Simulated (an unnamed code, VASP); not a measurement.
## Cross-check of InSe between VASP and the unnamed code

Aim: how closely do two programs agree when they are given the same cell, functional and k mesh?

Main program and level: unnamed code; plane waves, with VASP 6.6.1 beside it; single point at PBEsol.

**1. The structure**

Symmetry: R3m, No. 160, trigonal system. Conventional cell: a = 4.000 Å, b = 4.000 Å, c = 24.950 Å, α = 90.00°, β = 90.00°, γ = 120.00°. Nearest to In lie 3 Se at 2.64 Å and 1 In at 2.80 Å. Nearest to Se lie 3 In at 2.64 Å. Nearest to Se lie 3 In at 2.64 Å. Farther neighbours and most contacts between anions are not listed.

**2. VASP: single point, PBEsol**

With cell and atoms fixed, the geometry can't cause a difference; cores, projectors, grids and the points listed under the comparison can.

Lines of VASP's logs that name or quote its potential files are left out.

The input, INCAR:

```
SYSTEM = InSe
PREC = Accurate
ENCUT = 400
EDIFF = 1E-05
NELM = 100
ISMEAR = 0
SIGMA = 0.05
LREAL = .FALSE.
ALGO = Normal
GGA = PS
NBANDS = 25
LORBIT = 11
LWAVE = .FALSE.
LCHARG = .FALSE.
KPAR = 8
```

The input, POSCAR:

```
InSe
1.0
    2.0000000000      1.1547005384      8.3166666667
   -2.0000000000      1.1547005384      8.3166666667
    0.0000000000     -2.3094010768      8.3166666667
In Se
2 2
Direct
    0.8878000000      0.8878000000      0.8878000000
    0.0000000000      0.0000000000      0.0000000000
    0.1700000000      0.1700000000      0.1700000000
    0.3845000000      0.3845000000      0.3845000000
```

The input, KPOINTS:

```
Automatic mesh
0
Gamma
10 10 10
0 0 0
```

The projector-augmented-wave data sets are In_d and Se (PBE family, release 64).

Started as:

```console
mpirun -np 8 vasp_std
```

Numbers of over 12 decimals in the logs are rounded to 6 here.

What it wrote:

```text
[banner, memory and clock lines left out]
running    8 mpi-ranks, on    1 nodes
 distrk:  each k-point on    1 cores,    8 groups
 distr:  one band on    1 cores,    1 groups

 POSCAR found type information on POSCAR InSe
 POSCAR found :  2 types and       4 ions
|                                                                             |
|           W    W    AA    RRRRR   N    N  II  N    N   GGGG   !!!           |
|           W    W   A  A   R    R  NN   N  II  NN   N  G    G  !!!           |
|           W    W  A    A  R    R  N N  N  II  N N  N  G       !!!           |
|           W WW W  AAAAAA  RRRRR   N  N N  II  N  N N  G  GGG   !            |
|           WW  WW  A    A  R   R   N   NN  II  N   NN  G    G                |
|           W    W  A    A  R    R  N    N  II  N    N   GGGG   !!!           |
|                                                                             |
|     For optimal performance we recommend to set                             |
|       NCORE = 2 up to number-of-cores-per-socket                            |
|     NCORE specifies how many cores store one orbital (NPAR=cpu/NCORE).      |
|     This setting can greatly improve the performance of VASP for DFT.       |
|     The default, NCORE=1 might be grossly inefficient on modern             |
|     multi-core architectures or massively parallel machines. Do your        |
|     Unfortunately you need to use the default for GW and RPA                |
|     calculations (for HF NCORE is supported but not extensively tested      |
|     yet).                                                                   |
|                                                                             |

|                                                                             |
|               ----> ADVICE to this user running VASP <----                  |
|                                                                             |
|     You enforced a specific xc type in the INCAR file but a different       |
|     [... a line on the potential file left out ...]
|     I HOPE YOU KNOW WHAT YOU ARE DOING!                                     |
|                                                                             |

 LDA part: xc-table for (Slater+PW92), standard interpolation
 POSCAR, INCAR and KPOINTS ok, starting setup
 FFT: planning ... GRIDC
 FFT: planning ... GRID_SOFT
 FFT: planning ... GRID
 WAVECAR not read
 entering main loop
       N       E                     dE             d eps       ncg     rms          rms(c)
DAV:   1     0.305760972966E+03    0.30576E+03   -0.15120E+04  5800   0.140E+03
DAV:   2     0.173693845990E+02   -0.28839E+03   -0.28203E+03  5994   0.361E+02
DAV:   3    -0.147999736848E+02   -0.32169E+02   -0.31644E+02  7567   0.138E+02
DAV:   4    -0.159969963946E+02   -0.11970E+01   -0.11948E+01  6641   0.293E+01
DAV:   5    -0.160534653357E+02   -0.56469E-01   -0.56463E-01  9460   0.568E+00    0.652E+00
DAV:   6    -0.156241643351E+02    0.42930E+00   -0.93170E-01  7858   0.167E+01    0.395E+00
DAV:   7    -0.155932309859E+02    0.30933E-01   -0.33905E-01  8189   0.468E+00    0.111E+00
DAV:   8    -0.155896778286E+02    0.35532E-02   -0.30325E-02  8737   0.200E+00    0.556E-01
DAV:   9    -0.155897224983E+02   -0.44670E-04   -0.46957E-03  7023   0.492E-01    0.142E-01
DAV:  10    -0.155897368457E+02   -0.14347E-04   -0.31155E-04  8076   0.138E-01    0.701E-02
DAV:  11    -0.155897923325E+02   -0.55487E-04   -0.11661E-04  6695   0.106E-01    0.193E-02
DAV:  12    -0.155897879531E+02    0.43793E-05   -0.11829E-05  4016   0.494E-02
   1 F= -.15589788E+02 E0= -.15589788E+02  d E =-.231729E-07
```

Parts of OUTCAR (step 2):

```text
ion  position               nearest neighbor table
   1  0.888  0.888  0.888-   3 2.64   3 2.64   3 2.64   2 2.80
   2  0.000  0.000  0.000-   4 2.64   4 2.64   4 2.64   1 2.80
   3  0.170  0.170  0.170-   1 2.64   1 2.64   1 2.64
   4  0.385  0.385  0.385-   2 2.64   2 2.64   2 2.64

  LATTYP: Found a trigonal (rhomboedric) cell.
 ALAT       =     8.6313543421
 COS(alpha) =     0.8926178500

 Subroutine GETGRP returns: Found  6 space group operations
 (whereof  6 operations were pure point group operations)

The static configuration has the point symmetry C_3v.

 Found    116 irreducible k-points:

   k-points           NKPTS =    116   k-points in BZ     NKDIM =    116   number of bands    NBANDS=     25

   dimension x,y,z NGX =    56 NGY =   56 NGZ =   56
   dimension x,y,z NGXF=   112 NGYF=  112 NGZF=  112

   ENCUT  =  400.0 eV  29.40 Ry    5.42 a.u.  14.08 14.08 14.08*2*pi/ulx,y,z

   NELECT =      38.0000    total number of electrons

 k-points in reciprocal lattice and weights: Automatic mesh
   0.00000000  0.00000000  0.00000000       0.001
   0.10000000  0.00000000  0.00000000       0.006
   0.20000000  0.00000000  0.00000000       0.006
   0.30000000  0.00000000  0.00000000       0.006
   0.40000000  0.00000000  0.00000000       0.006
   0.50000000  0.00000000  0.00000000       0.003
   0.10000000  0.10000000  0.00000000       0.006
   0.20000000  0.10000000 -0.00000000       0.012
   0.30000000  0.10000000  0.00000000       0.012
[...]
-0.40000000  0.50000000  0.40000000       0.006
   0.50000000  0.50000000  0.50000000       0.001

 average (electrostatic) potential at core
       1 -96.8790       2 -96.8796       3 -53.9230       4 -53.9225

 E-fermi :   4.2948

 k-point     1 :       0.0000    0.0000    0.0000
  band No.  band energies     occupation
    ...
     15       2.5007      2.00000
     16       2.7824      2.00000
     17       2.7824      2.00000
     18       2.9154      2.00000
     19       2.9154      2.00000
     20       5.8334      0.00000
     21       6.1225      0.00000
     22       8.4483      0.00000
     23       8.4483      0.00000
     24       9.1792      0.00000
    ...

 k-point     2 :       0.1000    0.0000    0.0000
  band No.  band energies     occupation
    ...
     15       2.0010      2.00000
     16       2.5332      2.00000
     17       2.6469      2.00000
     18       2.8088      2.00000
     19       2.9434      2.00000
     20       6.0645      0.00000
     21       6.6505      0.00000
     22       7.8938      0.00000
     23       8.5503      0.00000
     24       9.0135      0.00000
    ...

 k-point     3 :       0.2000    0.0000    0.0000
  band No.  band energies     occupation
    ...
     15       0.9950      2.00000
     16       2.2112      2.00000
     17       2.3437      2.00000
     18       2.5332      2.00000
     19       3.0733      2.00000
     20       6.2295      0.00000
     21       6.5347      0.00000
     22       7.9877      0.00000
     23       8.3615      0.00000
     24       8.7459      0.00000
    ...

  Total        0.3580000      0.3580000     -0.0446757      0.0000000     -0.0000000      0.0000000
  in kB        4.9772980      4.9772980     -0.6211295      0.0000000     -0.0000000      0.0000000
  external PRESSURE =       3.1111555 kB  Pullay stress =       0.0000000 kB

  energy-cutoff  :      400.00
  volume of cell :      115.24
      direct lattice vectors                 reciprocal lattice vectors
     2.000000000  1.154700538  8.316666667     0.250000000  0.144337567  0.040080160
    -2.000000000  1.154700538  8.316666667    -0.250000000  0.144337567  0.040080160
     0.000000000 -2.309401077  8.316666667     0.000000000 -0.288675135  0.040080160

 POSITION                                       TOTAL-FORCE (eV/Angst)
 -----------------------------------------------------------------------------------
      0.00000      0.00000     22.15061         0.000000      0.000000      0.176036
      0.00000      0.00000      0.00000         0.000000      0.000000     -0.176820
      0.00000      0.00000      4.24150         0.000000      0.000000     -0.028669
      0.00000      0.00000      9.59328         0.000000     -0.000000      0.029452
 -----------------------------------------------------------------------------------
    total drift:                                0.000000      0.000000      0.000140

  FREE ENERGIE OF THE ION-ELECTRON SYSTEM (eV)
  ---------------------------------------------------
  free  energy   TOTEN  =       -15.5897879531 eV

  energy  without entropy=      -15.5897879300  energy(sigma->0) =      -15.58978794

 total charge
# of ion       s       p       d       tot
------------------------------------------
    1        0.858   0.676   9.885  11.420
    2        0.858   0.675   9.885  11.418
    3        1.476   2.325   0.024   3.825
    4        1.476   2.324   0.024   3.824
--------------------------------------------------
tot          4.668   6.000  19.819  30.487

[... 3 further parts left out ...]
```

The run ends at a pressure of 0.31 GPa, with forces up to 0.18 eV/Å.

**3. The unnamed code: single point, PBEsol**

The unnamed code runs on its default PAW (the set named soft_2) files.

The same cell, functional, mesh and smearing now go to the unnamed code, which takes its cutoff from its data sets.

The input, input.yaml:

```yaml
crystal:
  lattice:
    - [2.0, 1.1547005384, 8.3166666667]
    - [-2.0, 1.1547005384, 8.3166666667]
    - [0.0, -2.3094010768, 8.3166666667]
  atoms:
    - { symbol: In, position: [0.8878, 0.8878, 0.8878] }
    - { symbol: In, position: [0.0, 0.0, 0.0] }
    - { symbol: Se, position: [0.17, 0.17, 0.17] }
    - { symbol: Se, position: [0.3845, 0.3845, 0.3845] }
hamiltonian:
  xc: pbesol
  pseudopotentials: { kind: paw }
kpoints:
  mp_grid: { grid: [10, 10, 10] }
scf:
  occupations: { method: gaussian, width: 0.05 }
  n_extra_bands: 5
output:
  forces: true
  stress: true
  eigenvalues: true
```

Started as:

```console
dft run input.yaml --threads 2 --pin off --max-ram 4608MiB --backend cpu --events-out ev --progress --plain --runs-dir out
```

What it wrote:

```text
basis.fft_grid_basis auto: the FFT boxes are laid along the combinations [[1, 0, -1], [0, 1, -1], [0, 0, 1]] of the cell's own vectors, 4.000, 4.000 and 8.631 Å long. The dense box has 27×27×60 points. Along the cell's own vectors, as sized, it would have 60×60×60, 4.94 times as many. Of the 6 symmetry operations that the crystal satisfies within crystal.symmetry.tolerance (time reversal apart; of a slab, those that  [...]
scf.n_extra_bands = 5 over 29 filled bands (N_el = 58.0): the run solves 34 bands
Engine: dft, aarch64-unknown-linux-gnu
Pseudopotentials: kind: paw
Pseudopotential: In, paw, valence charge 13, recommended cutoff 420 eV (normal), In.paw
Pseudopotential: Se, paw, valence charge 16, recommended cutoff 420 eV (normal), Se.paw
Functional definition: PBEsol
  exchange = pbesol_x
  correlation = pbesol_c
Crystal: 4 atoms, lattice volume = 115.239 Å³
Basis set: ecut = 420 eV, 2283 PW (Γ), FFT grids on a1−a3, a2−a3, a3, exchange–correlation on 54×54×120 points (8 copies of the dense FFT grid, shifted against one another)
Bands: 34, of which v1, the nominal top of the filled ones, is band 29 counted from 1 (28 counted from 0)
Symmetry: 6 space group operations
Space group: R3m (ITA 160), of the structure as read, at distance tolerance 4.9e-5 Å
k-points: 116 of 1000 (time reversal used)
Non-local potential: In, projectors of the file, l = 0: 2, l = 1: 2, l = 2: 2, l = 3: 2
Non-local potential: Se, projectors of the file, l = 0: 2, l = 1: 2, l = 2: 3, l = 3: 1
PAW form: soft (Blöchl's): semilocal exchange-correlation on the pseudo side does not see the compensation charge
PAW frozen core: In, regenerated for the run's functional, and the local potential with it (the file was generated under x = pbe(κ = 0.804, μ = 0.219515), c = pbe(β = 0.066725))
PAW frozen core: Se, regenerated for the run's functional, and the local potential with it (the file was generated under x = pbe(κ = 0.804, μ = 0.219515), c = pbe(β = 0.066725))
PAW one-centre angular grid: In, 590 points (default); XC on 64 Gauss nodes
PAW one-centre angular grid: Se, 590 points (default); XC on 64 Gauss nodes
Initial density: superposition of atomic densities (neutral atoms: chi_scale 0, normalization atom), corrected by the library's trained network
Initial wavefunctions: pseudopotential atomic-orbital guess
Functional: x = pbesol(κ = 0.804, μ = 0.123457), c = pbesol(β = 0.046)
SCF iter   1: F=—  HF=-21901.167750 eV  |F-HF|=—  |Δ(HF+E_count)|=         —  Δρ=4.26e-3  dr2=4.53e-2  ethr=1.77e-3  ⟨swp⟩=6.6  Hψ=16782  notcnv=0
preconditioner: auto → Resta (q_TF=auto, 2.433 Å⁻¹)  ε∞=3.5  [insulator: Δε(μ)=0.283 eV  Ē_g=13.430 eV  σ=0.050 eV  W_gap=1.00  n_scr=30 (ndim 8)  ℏωp=21.3 eV  f_vac=0.077  D(μ)=0.00/eV (n_scr^D=0)  ε∞_Penn≈3.5]
SCF iter   2: F=—  HF=-21901.156575 eV  |F-HF|=—  |Δ(HF+E_count)|=   1.12e-2  Δρ=1.52e-3  dr2=2.86e-3  ethr=7.81e-5  ⟨swp⟩=2.1  Hψ=5466  notcnv=0  defer=115
SCF iter   3: F=—  HF=-21901.156194 eV  |F-HF|=—  |Δ(HF+E_count)|=   3.80e-4  Δρ=6.35e-4  dr2=5.77e-4  ethr=4.93e-6  ⟨swp⟩=2.0  Hψ=5419  notcnv=0  defer=115
SCF iter   4: F=—  HF=-21901.156264 eV  |F-HF|=—  |Δ(HF+E_count)|=   6.91e-5  Δρ=1.94e-4  dr2=5.44e-5  ethr=9.95e-7  ⟨swp⟩=2.0  Hψ=4668  notcnv=0  defer=115
SCF iter   5: F=—  HF=-21901.156294 eV  |F-HF|=—  |Δ(HF+E_count)|=   3.02e-5  Δρ=4.32e-5  dr2=2.56e-6  ethr=9.38e-8  ⟨swp⟩=2.0  Hψ=4840  notcnv=0  defer=115
SCF iter   6: F=—  HF=-21901.156297 eV  |F-HF|=—  |Δ(HF+E_count)|=   3.13e-6  Δρ=9.81e-6  dr2=1.49e-7  ethr=4.41e-9  ⟨swp⟩=2.4  Hψ=5953  notcnv=0  defer=115
SCF iter   7: F=-21901.156297 eV  HF=-21901.156297 eV  |F-HF|=5.98e-9  |Δ(HF+E_count)|=   1.83e-7  Δρ=3.27e-6  dr2=1.49e-8  ethr=1.72e-10  ⟨swp⟩=8.8  Hψ=16857  notcnv=0
SCF 1 converged in 7 iterations: F = -21901.156297 eV  dr2 = 1.49e-8
  greatest PAW one-centre occupation: 1.000 electrons in one spin orbital (limit 2), on the Se atom at site 2 (counted from 0), in its partial waves of l = 2
SCF converged after 7 iterations
Free energy (F): -21901.156297 eV
Harris-Foulkes:  -21901.156297 eV  (|F-HF|=5.98e-9)
Internal energy: -21901.156297 eV  (E = F + TS)
E sigma→0 (E₀):  -21901.156297 eV
Fermi energy:    7.519047 eV
--- Per-component energies (eV) ---
  E_band       = -910.612460
  E_kinetic    = 723.361183
  E_local      = -7846.135034  (includes V_loc(G=0)·N_el)
  E_nonlocal   = -448.428388
  E_hartree    = 3613.143771
  E_xc         = -633.056548
  E_vxc        = -395.207053  (∫ρ·V_xc dr)
  E_paw        = -11904.091526  (= ΣΔE_a)
  E_vpaw       = -170.493117  (= ΣTr[D̂ρ^β])
  E_aug_tail   = -0.001159  (compensation charges beyond the density's cutoff)
  E_ewald      = -5408.437302
  E_core_change = 2.488706  (= ΣΔE_core)
  E_smearing   = -0.000000  (= −TS)
  E_closure    = -0.000000  (closes the sum)
  Σ components = -21901.156297   (vs F -21901.156297, Δ=0.00e0)
--- Forces (eV/Å), atoms counted from 1 ---
  atom   1  In    -0.00000000    -0.00000000     0.15527722
  atom   2  In    -0.00000000    -0.00000000    -0.15574430
  atom   3  Se     0.00000000     0.00000000    -0.00909796
  atom   4  Se     0.00000000     0.00000000     0.00955548
  max |Σ_I F_I| component: 9.56e-6 eV/Å
--- Stress (GPa, compression-positive) ---
        0.419645       0.000000       0.000000
        0.000000       0.419645       0.000000
        0.000000      -0.000000      -0.118093
  P = ⅓ Tr σ = 0.2404 GPa (2.404 kbar)
--- Band table (eV; the first three rows and the last of 116) ---
  k-point 0: bands = [... 25 lower, 6.0075, 6.0075, 6.1408, 6.1408, 9.0687, 9.3533, 11.6784, 11.6784, ... 1 higher]
  k-point 1: bands = [... 25 lower, 5.7585, 5.8723, 6.0344, 6.1661, 9.2971, 9.8810, 11.1221, 11.7793, ... 1 higher]
  k-point 2: bands = [... 25 lower, 5.4350, 5.5697, 5.7596, 6.2943, 9.4587, 9.7637, 11.2164, 11.5935, ... 1 higher]
  k-point 115: bands = [... 25 lower, 5.9378, 6.2188, 6.2188, 7.3714, 7.6667, 9.4308, 11.5790, 11.5790, ... 1 higher]
```

Run time: 32 s. Hardware: 2 threads of Arm Neoverse N1, shared host; peak memory 0.58 GiB.

The run ends at a pressure of 0.24 GPa, with forces up to 0.16 eV/Å.

**4. Comparison**

Known differences besides the potentials themselves: the data sets hold 58 valence electrons in the unnamed code (default PAW (the set named soft_2) files) and 38 in VASP; the cutoff is 420 eV in the unnamed code and 400 eV in VASP; the unnamed code makes its cores anew for this functional, VASP keeps those of its PBE data sets; VASP leaves aspherical gradient terms in its spheres out (LASPH is not set), the unnamed code keeps them. Total energies have different zeros and are not compared.

The two programs side by side:

```tsv
quantity	unnamed code	VASP	difference
pressure (GPa)	0.24	0.31	-0.07
gap on the k mesh (eV)	0.295	0.279	+0.016
```

Forces (eV/Å; atoms numbered as in POSCAR):

```tsv
atom	unnamed code x, y, z	VASP x, y, z
In1	0.000, 0.000, 0.155	0.000, 0.000, 0.176
In2	0.000, 0.000, -0.156	0.000, 0.000, -0.177
Se3	0.000, 0.000, -0.009	0.000, 0.000, -0.029
Se4	0.000, 0.000, 0.010	0.000, 0.000, 0.029
```

The forces differ by 12 meV/Å r.m.s., which is 16.1 % of the r.m.s. force of 0.07 eV/Å (both taken over all components). A gap on the mesh is an upper bound, since the band edges may lie between its points. The unnamed code's pressure holds a Pulay correction of 0.03 GPa; VASP's holds none.

**5. What came out**

```json
{"r.m.s. force difference (single point, PBEsol)": "12 meV/Å"}
```

The r.m.s. force difference is 12 meV/Å (single point, PBEsol), at about the 12 meV/Å picked in this series as the mark of a large difference. 2 further runs of this series are not shown here. Such differences can come from data sets, numerical settings and the points named under the comparisons, not from the functional's error against experiment.

[Lines on the potential files, build, host, timing and source positions are cut from VASP's logs without a mark.]

[Logs are printed without paths, hosts, clocks, repeated set-up lines and the standing remarks that a program may print on its own settings, such as how far it seeks lower states.]

[Hosts, paths, dates, database ids (printed as entryN), source tags and the programs' standing remarks are cut or masked in the printed files.]
